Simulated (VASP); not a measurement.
# MnBi2Te4: pressure against volume scale, fitted and tested on a withheld row

System: MnBi2Te4, 1 Mn, 2 Bi and 4 Te in the cell, space group R-3m. From the study “MnBi2Te4: structure and properties in VASP”.

Method: PBEsol, DFT+U (Mn d 5 eV), spin-polarised from a ferromagnetic start; plane waves and PAW (Mn_pv, Bi_d, Te) (VASP 6.6.1). Settings shared by all rows: PAW datasets (Mn_pv, Bi_d, Te), PAW release PBE 64, 6×6×6 k-mesh, ENCUT 400 eV, ISMEAR 0, SIGMA 0.05 eV, starting moments 4.584 0.024 0.024 0.016 0.016 -0.011 -0.011 μB. The run is spin-polarised, with a total moment of 5.00 μB a cell. Spin-orbit coupling is left out, and with elements this heavy it would split and shift bands near the edges, and it can change the kind of a small gap. Only the typed magnetic starts were tried, so the magnetic ground state may differ and with it the other results. Only ferromagnetic starts were used, while the crystal orders antiferromagnetically, so what depends on the order belongs to another state. The bonds form layers, and without a dispersion term the spacing between them, and what depends on it, is unreliable. No search among competing phases was made, and a listed structure need not be the one stable at ambient conditions. All values are for a static lattice at zero temperature.

Computed values, one withheld:

```tsv
volume scale	pressure (GPa)
0.94	3.793
0.96	2.374
0.98	?
1	-0.038
1.02	-1.059
1.04	-1.974
1.06	-2.794
```

Q: What pressure should the row at volume scale = 0.98 hold? Fit a suitable law to the other rows.

**Law.** The bulk modulus is B = −dP/d ln V, and it changes with volume, so the pressure is fitted as a parabola in u = ln(V/1). In symbols, P = c0 + c1 u + c2 u², with pressure in GPa.

**Fit.** Least squares on 6 rows gives c0 = -0.035917, c1 = -54.2995 and c2 = 121.064.

```tsv
volume scale	u	computed	fit	computed − fit
0.94	-0.061875	3.793	3.7874	0.0056
0.96	-0.040822	2.374	2.3824	-0.0084
1	0	-0.038	-0.0359	-0.0021
1.02	0.019803	-1.059	-1.0637	0.0047
1.04	0.039221	-1.974	-1.9794	0.0054
1.06	0.058269	-2.794	-2.7888	-0.0052
```

At V = 1, where u = 0, the slope gives B = −dP/d ln V = 54.3 GPa. The fit crosses zero pressure at u = -6.6e-4, V = 0.9993.

Shape and fractional positions are held, so this modulus can lie above that of a cell free to relax.

**Prediction.** At volume scale = 0.98, u = -0.020203, so the law predicts 1.1105 GPa. The computed value is 1.102 GPa, 0.0085 below the prediction (0.8 % of it). The row lies between fitted rows, so this is an interpolation. The miss is 1.5 times the rms residual of the fit, 0.0055.

Wall times in the study that this comes from, which may hold more runs than are used here (VASP, SCF, PBEsol+U, spin-polarised, MnBi2Te4, 7 atoms, k-mesh 6×6×6, cutoff 400 eV): 7 runs, 2.3 to 3.9 min each, on 4 MPI ranks of Intel Xeon Platinum 8375C at 2.90GHz (Ice Lake), shared host.

[Lines on the potential files, build, host, timing and source positions are cut from VASP's logs without a mark.]

[Logs are printed without paths, hosts, clocks, repeated set-up lines and the standing remarks that a program may print on its own settings, such as how far it seeks lower states.]

[Hosts, paths, dates, database ids (printed as entryN), source tags and the programs' standing remarks are cut or masked in the printed files.]

[A measured line is paired with the nearest computed mode of its activity, which favours agreement.]

[In band tables of VASP the shares of atoms and orbitals are scaled to a sum of 1 inside the atoms' spheres.]
